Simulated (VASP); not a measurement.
# LiH: energy above the lowest point, EXX+RPA against volume, fitted and tested on a withheld row

The database entry behind the starting cell differs from later determinations by our own check (the deuteride, about 0.2 % short), so it need not match the best structure at ambient conditions.

System: LiH, 1 Li and 1 H in the cell, space group Fm-3m. From the study “RPA total energies of LiH”.

Method: exact exchange and RPA correlation on PBE orbitals, beside r2SCAN, beside HSE06; plane waves and PAW (VASP 6.6.1). PBE puts the volume 0.72 % above EXX+RPA, at roughly 1/7 of its cost. r2SCAN puts the volume 0.39 % above EXX+RPA, at roughly 1/2 of its cost. HSE06 puts the volume 0.83 % below EXX+RPA, at roughly 1/2 of its cost. Exact exchange and correlation are taken on one coarse mesh and aren't self-consistent; the correlation energy is extrapolated in the response cutoff by the program, which at the first volume adds -61 meV an atom to the value at the highest cutoff and varies with the volume; a small fit error says nothing about that part. NBANDS follows the largest plane-wave count of any k point, which rises in steps with the volume.

Results; the value marked ? is withheld:

| volume (Å³/atom) | energy above the lowest point, EXX+RPA (meV/atom) |
| --- | --- |
| 7.9422 | 0.140 |
| 8.1957 | 0.000 |
| 8.4491 | ? |
| 8.7026 | 4.624 |
| 8.9561 | 8.700 |

Q: What energy above the lowest point, EXX+RPA should the row at volume = 8.4491 Å³/atom hold? Fit a suitable law to the other rows.

**Law.** Energy against volume follows the Birch–Murnaghan form, which is a polynomial in the Eulerian strain: second order (which fixes B′ at 4), a parabola in t = (V/8.4491)^(−2/3) − 1. In symbols, E = c0 + c1 t + c2 t², with energy above the lowest point, EXX+RPA in meV/atom.

**Fit.** Least squares on 4 rows gives c0 = 1.61066, c1 = -114.895 and c2 = 1886.35.

| volume (Å³/atom) | t | computed | fit | computed − fit |
| --- | --- | --- | --- | --- |
| 7.9422 | 0.042109 | 0.140 | 0.1174 | 0.0226 |
| 8.1957 | 0.020508 | 0.000 | 0.0478 | -0.0478 |
| 8.7026 | -0.019515 | 4.624 | 4.5712 | 0.0528 |
| 8.9561 | -0.038105 | 8.700 | 8.7277 | -0.0277 |

The slope vanishes at t = 0.03045, so the minimum lies at V = 8.4491 × (1 + t)^(−3/2) = 8.077 Å³/atom. There B = V d²E/dV² = (4/9)(1 + t)² (d²E/dt²) / V = 35.3 GPa.

**Prediction.** At volume = 8.4491 Å³/atom, t = 0, so the law predicts 1.6107 meV/atom. The computed value is 1.748 meV/atom, 0.1373 above the prediction. The row lies between fitted rows, so this is an interpolation.

Measured cost of this study's runs, whether or not they are used above (VASP, PBE, LiH, 2 atoms, k-mesh 4×4×4, cutoff 410 eV), all on 8 MPI ranks of Intel Xeon 6975P-C (Granite Rapids), shared host:

| run | bands | screening cutoff | runs | wall time |
| --- | --- | --- | --- | --- |
| empty bands | – | – | 5 | 1.2 to 1.4 s each |
| ALGO = ACFDT | 304 | 200 eV | 1 | 4.6 s |
| ALGO = ACFDT | 328 | 200 eV | 2 | 4.6 s each |
| SCF | – | – | 6 | 1 to 1.2 s each |
| ALGO = ACFDT | 336 | 200 eV | 1 | 4.8 s |
| ALGO = ACFDT | 344 | 200 eV | 1 | 4.8 s |

Each time is that of one step. Some steps read the files of earlier runs, which need not all be listed here.

[Hosts, paths, dates, database ids (printed as entryN), source tags and the programs' standing remarks are cut or masked in the printed files.]

[Pressures printed for these runs are not shown converged in the cutoff: they can be off by several GPa and have the wrong sign.]
